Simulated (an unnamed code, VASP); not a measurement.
# AlCo: VASP beside the unnamed code, part 2 of 2

Aim: how closely do two programs agree when they are given the same cell, functional and k mesh? The structure shown is the end of the unnamed-code relaxation below.

VASP 6.6.1 and the unnamed code.

So far: The structure; the unnamed code: relaxation, PBEsol; VASP: single point, PBEsol, pair 1; Comparison.

### Step 6. VASP: single point, PBEsol, pair 2

Level of this step: PBEsol, no spin polarisation; plane waves and PAW (Al, Co) (VASP).

The same cell, functional, mesh and smearing now go to VASP, with its own data sets.

Input file INCAR:

```
SYSTEM = AlCo
PREC = Accurate
ENCUT = 600
EDIFF = 1E-06
NELM = 120
ISMEAR = 1
SIGMA = 0.2
LREAL = .FALSE.
ALGO = Normal
GGA = PS
NBANDS = 12
LASPH = .TRUE.
LORBIT = 11
LWAVE = .FALSE.
LCHARG = .FALSE.
ISIF = 2
GGA_COMPAT = .FALSE.
KPAR = 2
```

Input file POSCAR:

```
AlCo
1.0
    2.7938895440     -0.0281247951      0.0000000000
   -0.0281247951      2.7938895440      0.0000000000
    0.0000000000      0.0000000000      2.8522697979
Al Co
1 1
Direct
    0.0000000000      0.0000000000      0.0000000000
    0.5000000000      0.5000000000      0.5000000000
```

Input file KPOINTS:

```
Automatic mesh
0
Gamma
16 16 16
0 0 0
```

The projector-augmented-wave data sets are Al and Co (PBE family, release 64).

Run with:

```
$ mpirun -np 2 vasp_std
```

Numbers of over 12 decimals in the logs are rounded to 6 here.

Log:

```text
[banner, memory and clock lines left out]
running    2 mpi-ranks, on    1 nodes
[...]
[... a notice as in an earlier step ...]

 LDA part: xc-table for (Slater+PW92), standard interpolation
 POSCAR, INCAR and KPOINTS ok, starting setup
[...]
entering main loop
       N       E                     dE             d eps       ncg     rms          rms(c)
DAV:   1     0.393307497205E+02    0.39331E+02   -0.58490E+03 15884   0.119E+03
DAV:   2    -0.132439030814E+02   -0.52575E+02   -0.48494E+02 16180   0.192E+02
DAV:   3    -0.149679359731E+02   -0.17240E+01   -0.17089E+01 19020   0.410E+01
DAV:   4    -0.149946994873E+02   -0.26764E-01   -0.26753E-01 17824   0.459E+00
[...]
DAV:  10    -0.130713915039E+02    0.50840E-03   -0.46124E-04 18208   0.182E-01    0.147E-01
DAV:  11    -0.130713683776E+02    0.23126E-04   -0.24748E-05 19660   0.459E-02    0.886E-03
DAV:  12    -0.130713676036E+02    0.77400E-06   -0.21697E-06 15024   0.159E-02
   1 F= -.13071368E+02 E0= -.13071652E+02  d E =0.854332E-03
```

Parts of OUTCAR (step 6):

```text
  Total        0.4425051      0.4425051      0.0173651      0.4278575      0.0000000      0.0000000
  in kB       31.8466523     31.8466523      1.2497474     30.7924807      0.0000000      0.0000000
  external PRESSURE =      21.6476840 kB  Pullay stress =       0.0000000 kB

 POSITION                                       TOTAL-FORCE (eV/Angst)
 -----------------------------------------------------------------------------------
      0.00000      0.00000      0.00000         0.000000      0.000000      0.000000
      1.38288      1.38288      1.42613        -0.000000      0.000000      0.000000
 -----------------------------------------------------------------------------------
    total drift:                                0.000000      0.000000     -0.000000

  FREE ENERGIE OF THE ION-ELECTRON SYSTEM (eV)
  ---------------------------------------------------
  free  energy   TOTEN  =       -13.0713676036 eV

  energy  without entropy=      -13.0722219354  energy(sigma->0) =      -13.07165238

[... 1 part as in an earlier step ...]

[... 2 further parts left out ...]
[key lines of the parts left out:]
E-fermi :  10.9695
```

The run ends at a pressure of 2.16 GPa.

### Step 7. Differences

What differs besides the data sets and the points named for the pairs above, as far as they apply: the data sets hold 20 valence electrons in the unnamed code (on its PAW soft_1 files) and 12 in VASP. Total energies have different zeros and are not compared.

Compared:

```
      quantity  unnamed  VASP  difference
pressure (GPa)    2.06  2.16       -0.11
```

### Step 8. The unnamed code: relaxation, PBEsol

This run makes the geometry at which the two programs are then compared. The cell compared in this pair holds 22.17 Å³, against 22.26 Å³ for the pair before.

The structure compared here is the end of the unnamed-code relaxation.

Input file input.yaml:

```yaml
crystal:
  lattice:
    - [2.7797784994, -0.0422358398, 0.0]
    - [-0.0422358398, 2.7797784994, 0.0]
    - [0.0, 0.0, 2.8522697979]
  atoms:
    - { symbol: Al, position: [0.0, 0.0, 0.0] }
    - { symbol: Co, position: [0.5, 0.5, 0.5] }
  conventional_axes: [[1, 1, 0], [-1, 1, 0], [0, 0, 1]]
kpoints:
  mp_grid: { grid: [16, 16, 16] }
hamiltonian:
  xc: pbesol
  pseudopotentials: { kind: paw, paw: { folder: soft_1 }, xc_functional: pbe }
scf:
  occupations: { method: methfessel_paxton, width: 0.2 }
output:
  forces: true
  stress: true
  eigenvalues: true
relax:
  adjacent_minimum: "off"
  f_tol: 0.001
  max_steps: 60
  cell: { stress_tol: 0.01, fix: [a, angles] }
```

Run with:

```
$ dft run input.yaml --threads 4 --pin off --max-ram 10240MiB --backend cpu --events-out ev --progress --plain --runs-dir out
```

Log:

```text
[...]
Crystal: 2 atoms, lattice volume = 22.035 Å³
Basis set: ecut = 420 eV, 449 PW (Γ), exchange–correlation on 40×40×40 points (8 copies of the dense FFT grid, shifted against one another)
Bands: 14, of which v1, the nominal top of the filled ones, is band 10 counted from 1 (9 counted from 0)
Symmetry: 8 space group operations
[...]
k-points: 657 of 4096
[...]
k-point 656: bands = [... 6 lower, 11.0159, 14.8208, 14.9407, 17.2436, 17.3143, 17.7247, 19.6823, 20.4122]
--- Relaxed structure (4 steps of the walk, 4 accepted, 1 SCFs on fresh bases) ---
[...]
cell:  # Å, volume = 22.1690 Å³
    - [2.779469, -0.041927, 0.0]
    - [-0.041927, 2.779469, 0.0]
    - [0.0, 0.0, 2.870254]
  atoms:
    - { symbol: Al, position: [0, 0, 0.0] }
    - { symbol: Co, position: [0.5, 0.5, 0.5] }
[key lines of the parts left out:]
SCF converged after 6 iterations
Free energy (F): -5618.758222 eV
Fermi energy:    15.069070 eV
P = ⅓ Tr σ = 3.0886 GPa (30.886 kbar)
```

Wall time 15 s (4 threads of Arm Neoverse V1, shared host); peak memory 0.51 GiB.

### Step 9. VASP: single point, PBEsol, pair 3

The same cell, functional, mesh and smearing now go to VASP, with its own data sets.

INCAR is that of step 6.

Input file POSCAR:

```
AlCo
1.0
    2.7794693527     -0.0419266931      0.0000000000
   -0.0419266931      2.7794693527      0.0000000000
    0.0000000000      0.0000000000      2.8702544565
Al Co
1 1
Direct
    0.0000000000      0.0000000000      0.0000000000
    0.5000000000      0.5000000000      0.5000000000
```

KPOINTS is that of step 6.

Run with:

```
$ mpirun -np 2 vasp_std
```

Log:

```text
[... set-up lines as in an earlier step ...]
 entering main loop
       N       E                     dE             d eps       ncg     rms          rms(c)
DAV:   1     0.390994145166E+02    0.39099E+02   -0.58577E+03 15968   0.119E+03
DAV:   2    -0.132154396119E+02   -0.52315E+02   -0.48214E+02 16192   0.192E+02
DAV:   3    -0.149541311723E+02   -0.17387E+01   -0.17231E+01 19080   0.413E+01
DAV:   4    -0.149813679072E+02   -0.27237E-01   -0.27228E-01 17852   0.462E+00
[...]
DAV:  10    -0.130603682184E+02    0.49697E-03   -0.45798E-04 18188   0.184E-01    0.147E-01
DAV:  11    -0.130603445012E+02    0.23717E-04   -0.26960E-05 19472   0.505E-02    0.101E-02
DAV:  12    -0.130603436079E+02    0.89335E-06   -0.23196E-06 16048   0.163E-02
   1 F= -.13060344E+02 E0= -.13060277E+02  d E =-.200161E-03
```

From OUTCAR (step 9):

```text
  Total        0.6541163      0.6541163      0.0156049      0.6399944      0.0000000      0.0000000
  in kB       47.2737685     47.2737685      1.1277872     46.2531603      0.0000000      0.0000000
  external PRESSURE =      31.8917748 kB  Pullay stress =       0.0000000 kB

 POSITION                                       TOTAL-FORCE (eV/Angst)
 -----------------------------------------------------------------------------------
      0.00000      0.00000      0.00000         0.000000      0.000000      0.000000
      1.36877      1.36877      1.43513        -0.000000      0.000000      0.000000
 -----------------------------------------------------------------------------------
    total drift:                                0.000000      0.000000     -0.000000

  FREE ENERGIE OF THE ION-ELECTRON SYSTEM (eV)
  ---------------------------------------------------
  free  energy   TOTEN  =       -13.0603436079 eV

  energy  without entropy=      -13.0601434468  energy(sigma->0) =      -13.06027689

[... 1 part as in an earlier step ...]

[... 2 further parts left out ...]
[key lines of the parts left out:]
E-fermi :  11.0044
```

The run ends at a pressure of 3.19 GPa.

### Step 10. Differences

What differs besides the data sets and the points named for the pairs above, as far as they apply: the data sets hold 20 valence electrons in the unnamed code (on its PAW soft_1 files) and 12 in VASP. Total energies have different zeros and are not compared.

Both answers:

```csv
quantity,unnamed code,VASP,difference
pressure (GPa),3.09,3.19,-0.10
```

### Step 11. Outcome

| Quantity | Value |
| --- | --- |
| difference in pressure (single point, PBEsol, pair 1) | -0.094 GPa |
| difference in pressure (single point, PBEsol, pair 2) | -0.11 GPa |
| difference in pressure (single point, PBEsol, pair 3) | -0.10 GPa |

The difference in pressure is -0.11 GPa (single point, PBEsol, pair 2), within the 1 GPa picked in this series as the mark of a large difference. The data sets hold unlike numbers of valence electrons (20 in the unnamed code and 12 in VASP), so part of the differences may come from the potentials. 5 further pairs of this series are not shown here. How closely two codes agree says nothing of how well the functional describes the real material.

[Lines on the potential files, build, host, timing and source positions are cut from VASP's logs without a mark.]

[Logs are printed without paths, hosts, clocks, repeated set-up lines and the standing remarks that a program may print on its own settings, such as how far it seeks lower states.]

[Hosts, paths, dates, database ids (printed as entryN), source tags and the programs' standing remarks are cut or masked in the printed files.]

[VASP runs that did not converge can be left out without a line of their own.]
